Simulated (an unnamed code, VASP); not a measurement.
**FeO (Wuestite): VASP beside the unnamed code**

Aim: how closely do two programs agree when they are given the same cell, functional and k mesh? The cell comes out of the VASP series on this material, whose earlier steps may have relaxed, scaled or displaced it; both programs get it as it stands.

Method: plane waves, with VASP 6.6.1 beside it; single point at PBEsol, DFT+U, in the unnamed code.

**1. The structure**

Symmetry: I4/mmm, No. 139, tetragonal system. The conventional cell has a = 3.137 Å, b = 3.137 Å, c = 4.113 Å, α = 90.00°, β = 90.00°, γ = 90.00°. Nearest to Fe lie 6 O at 2.06 to 2.22 Å. Nearest to O lie 6 Fe at 2.06 to 2.22 Å. Farther neighbours and most contacts between anions are not listed.

**2. VASP: single point, PBEsol, DFT+U**

With cell and atoms fixed, the geometry can't cause a difference; cores, projectors, grids and the points listed under the comparison can.

Lines of VASP's logs that name or quote its potential files are left out.

Input file INCAR:

```
SYSTEM = FeO
PREC = Accurate
ENCUT = 520
EDIFF = 1E-06
NELM = 100
ISMEAR = -5
SIGMA = 0.05
LREAL = .FALSE.
ALGO = Normal
GGA = PS
NBANDS = 30
ISPIN = 2
MAGMOM = 3.784 -3.784 -0.019 0.019
LDAU = .TRUE.
LDAUTYPE = 2
LDAUL = 2 -1
LDAUU = 5 0
LDAUJ = 0 0
LDAUPRINT = 1
LASPH = .TRUE.
LMAXMIX = 4
LORBIT = 11
LWAVE = .FALSE.
LCHARG = .FALSE.
KPAR = 4
NEDOS = 2001
```

Input file POSCAR:

```
FeO
1.0
    0.0000000000      4.4365734686      4.1134032669
    2.2182867343      2.2182867343      4.1134032669
    2.2182867343      2.2182867343      0.0000000000
Fe O
2 2
Direct
    0.0000000000      0.0000000000      0.0000000000
    0.5000000000      0.0000000000      0.0000000000
    0.0000000000      0.5000000000      0.5000000000
    0.5000000000      0.5000000000      0.5000000000
```

Input file KPOINTS:

```
Automatic mesh
0
Gamma
13 13 13
0 0 0
```

PAW data sets: Fe and O (PBE family, release 64).

The run is started by

```
mpirun -np 4 vasp_std
```

Numbers of over 12 decimals in the logs are rounded to 6 here.

The program printed:

```text
[banner, memory and clock lines left out]
running    4 mpi-ranks, on    1 nodes
 distrk:  each k-point on    1 cores,    4 groups
 distr:  one band on    1 cores,    1 groups

 POSCAR found type information on POSCAR FeO
 POSCAR found :  2 types and       4 ions
|                                                                             |
|               ----> ADVICE to this user running VASP <----                  |
|                                                                             |
|     You enforced a specific xc type in the INCAR file but a different       |
|     [... a line on the potential file left out ...]
|     I HOPE YOU KNOW WHAT YOU ARE DOING!                                     |
|                                                                             |

 LDA part: xc-table for (Slater+PW92), standard interpolation
 POSCAR, INCAR and KPOINTS ok, starting setup
 FFT: planning ... GRIDC
 FFT: planning ... GRID_SOFT
 FFT: planning ... GRID
 WAVECAR not read
 entering main loop
       N       E                     dE             d eps       ncg     rms          rms(c)
DAV:   1     0.233042326346E+03    0.23304E+03   -0.12770E+04 24776   0.113E+03
DAV:   2    -0.521693545539E+01   -0.23826E+03   -0.21188E+03 24154   0.280E+02
DAV:   3    -0.306230840061E+02   -0.25406E+02   -0.24354E+02 26912   0.103E+02
DAV:   4    -0.310907812727E+02   -0.46770E+00   -0.46650E+00 26252   0.144E+01
DAV:   5    -0.310962488677E+02   -0.54676E-02   -0.54670E-02 27210   0.162E+00    0.249E+01
DAV:   6    -0.267695793218E+02    0.43267E+01   -0.26836E+01 31528   0.786E+01    0.354E+01
DAV:   7    -0.274315903516E+02   -0.66201E+00   -0.58540E+00 27444   0.325E+01    0.173E+01
DAV:   8    -0.280100747693E+02   -0.57848E+00   -0.84396E-01 28126   0.126E+01    0.102E+01
DAV:   9    -0.282929390677E+02   -0.28286E+00   -0.39033E-01 25418   0.721E+00    0.198E+00
DAV:  10    -0.283204164247E+02   -0.27477E-01   -0.69184E-02 28908   0.342E+00    0.611E-01
DAV:  11    -0.283236631614E+02   -0.32467E-02   -0.11653E-02 26514   0.734E-01    0.304E-01
DAV:  12    -0.283242072506E+02   -0.54409E-03   -0.50433E-04 27594   0.197E-01    0.115E-01
DAV:  13    -0.283242357021E+02   -0.28451E-04   -0.17576E-04 32500   0.141E-01    0.344E-02
DAV:  14    -0.283242418998E+02   -0.61977E-05   -0.27916E-05 28178   0.469E-02    0.104E-02
DAV:  15    -0.283242428981E+02   -0.99832E-06   -0.91555E-07 20916   0.177E-02
   1 F= -.28324243E+02 E0= -.28324243E+02  d E =0.000000E+00  mag=    -0.0000
```

From OUTCAR (step 2):

```text
ion  position               nearest neighbor table
   1  0.000  0.000  0.000-   3 2.06   3 2.06   4 2.22   4 2.22   4 2.22   4 2.22   2 3.03   2 3.03
                             2 3.03   2 3.03   2 3.03   2 3.03   2 3.03   2 3.03
   2  0.500  0.000  0.000-   4 2.06   4 2.06   3 2.22   3 2.22   3 2.22   3 2.22   1 3.03   1 3.03
                             1 3.03   1 3.03   1 3.03   1 3.03   1 3.03   1 3.03
   3  0.000  0.500  0.500-   1 2.06   1 2.06   2 2.22   2 2.22   2 2.22   2 2.22
   4  0.500  0.500  0.500-   2 2.06   2 2.06   1 2.22   1 2.22   1 2.22   1 2.22

  LATTYP: Found a simple tetragonal cell.
 ALAT       =     3.1371311849
 C/A-ratio  =     1.3111989982

 Subroutine GETGRP returns: Found 16 space group operations
 (whereof 16 operations were pure point group operations)

The static configuration has the point symmetry D_4h.

 Found    196 irreducible k-points:

   k-points           NKPTS =    196   k-points in BZ     NKDIM =    196   number of bands    NBANDS=     30

   dimension x,y,z NGX =    48 NGY =   40 NGZ =   24
   dimension x,y,z NGXF=    96 NGYF=   80 NGZF=   48

   ENCUT  =  520.0 eV  38.22 Ry    6.18 a.u.  11.25  9.62  5.83*2*pi/ulx,y,z

   NELECT =      28.0000    total number of electrons

 k-points in reciprocal lattice and weights: Automatic mesh
   0.00000000  0.00000000  0.00000000       0.000
   0.07692308  0.00000000  0.00000000       0.002
   0.15384615  0.00000000  0.00000000       0.002
   0.23076923  0.00000000  0.00000000       0.002
   0.30769231  0.00000000  0.00000000       0.002
   0.38461538  0.00000000  0.00000000       0.002
   0.46153846  0.00000000  0.00000000       0.002
   0.00000000  0.07692308  0.00000000       0.004
   0.07692308  0.07692308  0.00000000       0.001
[...]
0.0000 -0.0000 -0.0000 -0.0000  0.0735

spin component  2

  0.9665 -0.0000  0.0000  0.0000 -0.0000
 -0.0000  0.9700  0.0000  0.0000 -0.0000
  0.0000  0.0000  1.0339 -0.0000 -0.0000
  0.0000  0.0000 -0.0000  0.9700 -0.0000
 -0.0000 -0.0000 -0.0000 -0.0000  1.0094

 occupancies and eigenvectors

  o =  0.0314  v =  0.0000 -0.4036 -0.0000  0.9149  0.0000  0.0000  0.0000  0.0000  0.0000  0.0000      0.0000  0.0000  0.0000  0.0000  0.0000  0.0000  0.0000  0.0000  0.0000  0.0000
  o =  0.0314  v =  0.0000  0.9149  0.0000  0.4036  0.0000  0.0000  0.0000  0.0000  0.0000  0.0000      0.0000  0.0000  0.0000  0.0000  0.0000  0.0000  0.0000  0.0000  0.0000  0.0000
  o =  0.0735  v =  0.0000 -0.0000  0.0000 -0.0000  1.0000  0.0000  0.0000  0.0000  0.0000  0.0000      0.0000  0.0000  0.0000  0.0000  0.0000  0.0000  0.0000  0.0000  0.0000  0.0000
  o =  0.1250  v =  0.0000 -0.0000  1.0000  0.0000 -0.0000  0.0000  0.0000  0.0000  0.0000  0.0000      0.0000  0.0000  0.0000  0.0000  0.0000  0.0000  0.0000  0.0000  0.0000  0.0000
  o =  0.9568  v =  1.0000  0.0000  0.0000  0.0000  0.0000  0.0000  0.0000  0.0000  0.0000  0.0000      0.0000  0.0000  0.0000  0.0000  0.0000  0.0000  0.0000  0.0000  0.0000  0.0000
  o =  0.9665  v =  0.0000  0.0000  0.0000  0.0000  0.0000  1.0000  0.0000  0.0000  0.0000  0.0000      0.0000  0.0000  0.0000  0.0000  0.0000  0.0000  0.0000  0.0000  0.0000  0.0000
  o =  0.9700  v =  0.0000  0.0000  0.0000  0.0000  0.0000  0.0000 -0.4585 -0.0000 -0.8887 -0.0000      0.0000  0.0000  0.0000  0.0000  0.0000  0.0000  0.0000  0.0000  0.0000  0.0000
  o =  0.9700  v =  0.0000  0.0000  0.0000  0.0000  0.0000  0.0000 -0.8887  0.0000  0.4585 -0.0000      0.0000  0.0000  0.0000  0.0000  0.0000  0.0000  0.0000  0.0000  0.0000  0.0000
  o =  1.0094  v =  0.0000  0.0000  0.0000  0.0000  0.0000  0.0000  0.0000 -0.0000  0.0000 -1.0000      0.0000  0.0000  0.0000  0.0000  0.0000  0.0000  0.0000  0.0000  0.0000  0.0000
  o =  1.0339  v =  0.0000  0.0000  0.0000  0.0000  0.0000  0.0000 -0.0000 -1.0000  0.0000  0.0000      0.0000  0.0000  0.0000  0.0000  0.0000  0.0000  0.0000  0.0000  0.0000  0.0000

 average (electrostatic) potential at core
       1 -44.0334       2 -44.0334       3 -70.0723       4 -70.0723

 E-fermi :   4.7711

 spin component 1
 k-point     1 :       0.0000    0.0000    0.0000
  band No.  band energies     occupation
    ...
     10       1.3019      1.00000
     11       2.3496      1.00000
     12       2.7533      1.00000
     13       2.7533      1.00000
     14       2.7853      1.00000
     15       6.3149      0.00000
     16       8.1683      0.00000
     17       8.2845      0.00000
     18       8.2884      0.00000
     19       9.0329      0.00000
    ...

 k-point     2 :       0.0769    0.0000    0.0000
  band No.  band energies     occupation
    ...
     10       1.4649      1.00000
     11       2.3322      1.00000
     12       2.4010      1.00000
     13       2.8208      1.00000
     14       3.0234      1.00000
     15       6.6192      0.00000
     16       8.2020      0.00000
     17       8.2715      0.00000
     18       8.2890      0.00000
     19       9.1186      0.00000
    ...

 k-point     3 :       0.1538    0.0000    0.0000
  band No.  band energies     occupation
    ...
     10       1.6526      1.00000
     11       2.1148      1.00000
     12       2.2811      1.00000
     13       3.0602      1.00000
     14       3.2767      1.00000
     15       7.3488      0.00000
     16       8.2330      0.00000
     17       8.2821      0.00000
     18       8.2953      0.00000
     19       9.3581      0.00000
    ...

 k-point     4 :       0.2308    0.0000    0.0000
  band No.  band energies     occupation
    ...
     10       1.6915      1.00000
     11       2.1415      1.00000
     12       2.2009      1.00000
     13       3.4524      1.00000
     14       3.5709      1.00000
     15       8.1836      0.00000
     16       8.2431      0.00000
     17       8.3045      0.00000
     18       8.3777      0.00000
     19       9.7027      0.00000
    ...

 k-point     5 :       0.3077    0.0000    0.0000
  band No.  band energies     occupation
    ...
     10       1.6458      1.00000
     11       2.1027      1.00000
     12       2.2701      1.00000
     13       3.8711      1.00000
     14       3.8732      1.00000
     15       8.1375      0.00000
     16       8.3144      0.00000
     17       8.4342      0.00000
     18       9.2046      0.00000
     19      10.0813      0.00000
    ...

 k-point     6 :       0.3846    0.0000    0.0000
  band No.  band energies     occupation
    ...
     10       1.5858      1.00000
     11       2.0075      1.00000
     12       2.3940      1.00000
     13       4.1214      1.00000
     14       4.2133      1.00000
     15       8.1042      0.00000
     16       8.3227      0.00000
     17       8.4805      0.00000
     18      10.1484      0.00000
     19      10.4095      0.00000
    ...

  Total        0.0108645      0.0108645      0.0163172      0.0000000      0.0000000      0.0000000
  in kB        0.4299851      0.4299851      0.6457885      0.0000000      0.0000000      0.0000000
  external PRESSURE =       0.5019196 kB  Pullay stress =       0.0000000 kB

  energy-cutoff  :      520.00
  volume of cell :       40.48
      direct lattice vectors                 reciprocal lattice vectors
     0.000000000  4.436573469  4.113403267    -0.225399175  0.225399175  0.000000000
     2.218286734  2.218286734  4.113403267     0.225399175 -0.225399175  0.243107698
     2.218286734  2.218286734  0.000000000     0.225399175  0.225399175 -0.243107698

 POSITION                                       TOTAL-FORCE (eV/Angst)
 -----------------------------------------------------------------------------------
      0.00000      0.00000      0.00000        -0.000000      0.000000      0.000000
      0.00000      2.21829      2.05670         0.000000      0.000000     -0.000000
      2.21829      2.21829      2.05670         0.000000     -0.000000      0.000000
      2.21829      4.43657      4.11340        -0.000000      0.000000      0.000000
 -----------------------------------------------------------------------------------
    total drift:                                0.000000      0.000000      0.000000

  FREE ENERGIE OF THE ION-ELECTRON SYSTEM (eV)
  ---------------------------------------------------
  free  energy   TOTEN  =       -28.3242428981 eV

  energy  without entropy=      -28.3242428981  energy(sigma->0) =      -28.32424290

 total charge
# of ion       s       p       d       tot
------------------------------------------
    1        0.301   0.376   6.143   6.820
    2        0.301   0.376   6.143   6.820
    3        1.546   3.458   0.000   5.004
    4        1.546   3.458   0.000   5.004
--------------------------------------------------
tot          3.693   7.668  12.286  23.647

 magnetization (x)
# of ion       s       p       d       tot
------------------------------------------
    1        0.028   0.031   3.725   3.784
    2       -0.028  -0.031  -3.725  -3.784
    3       -0.007  -0.012   0.000  -0.019
    4        0.007   0.012   0.000   0.019
--------------------------------------------------
tot          0.000   0.000  -0.000  -0.000

[... 1 further part left out ...]
```

The magnetic state follows from one typed start and may not be the lowest. The gap is read on the k-mesh alone, so it is an upper bound where the band edges lie off the mesh. The PAW data sets were made with PBE, which is usual practice but a small mismatch for other functionals.

[end of part 1 of 3]

[Lines on the potential files, build, host, timing and source positions are cut from VASP's logs without a mark.]

[Logs are printed without paths, hosts, clocks, repeated set-up lines and the standing remarks that a program may print on its own settings, such as how far it seeks lower states.]

[Hosts, paths, dates, database ids (printed as entryN), source tags and the programs' standing remarks are cut or masked in the printed files.]
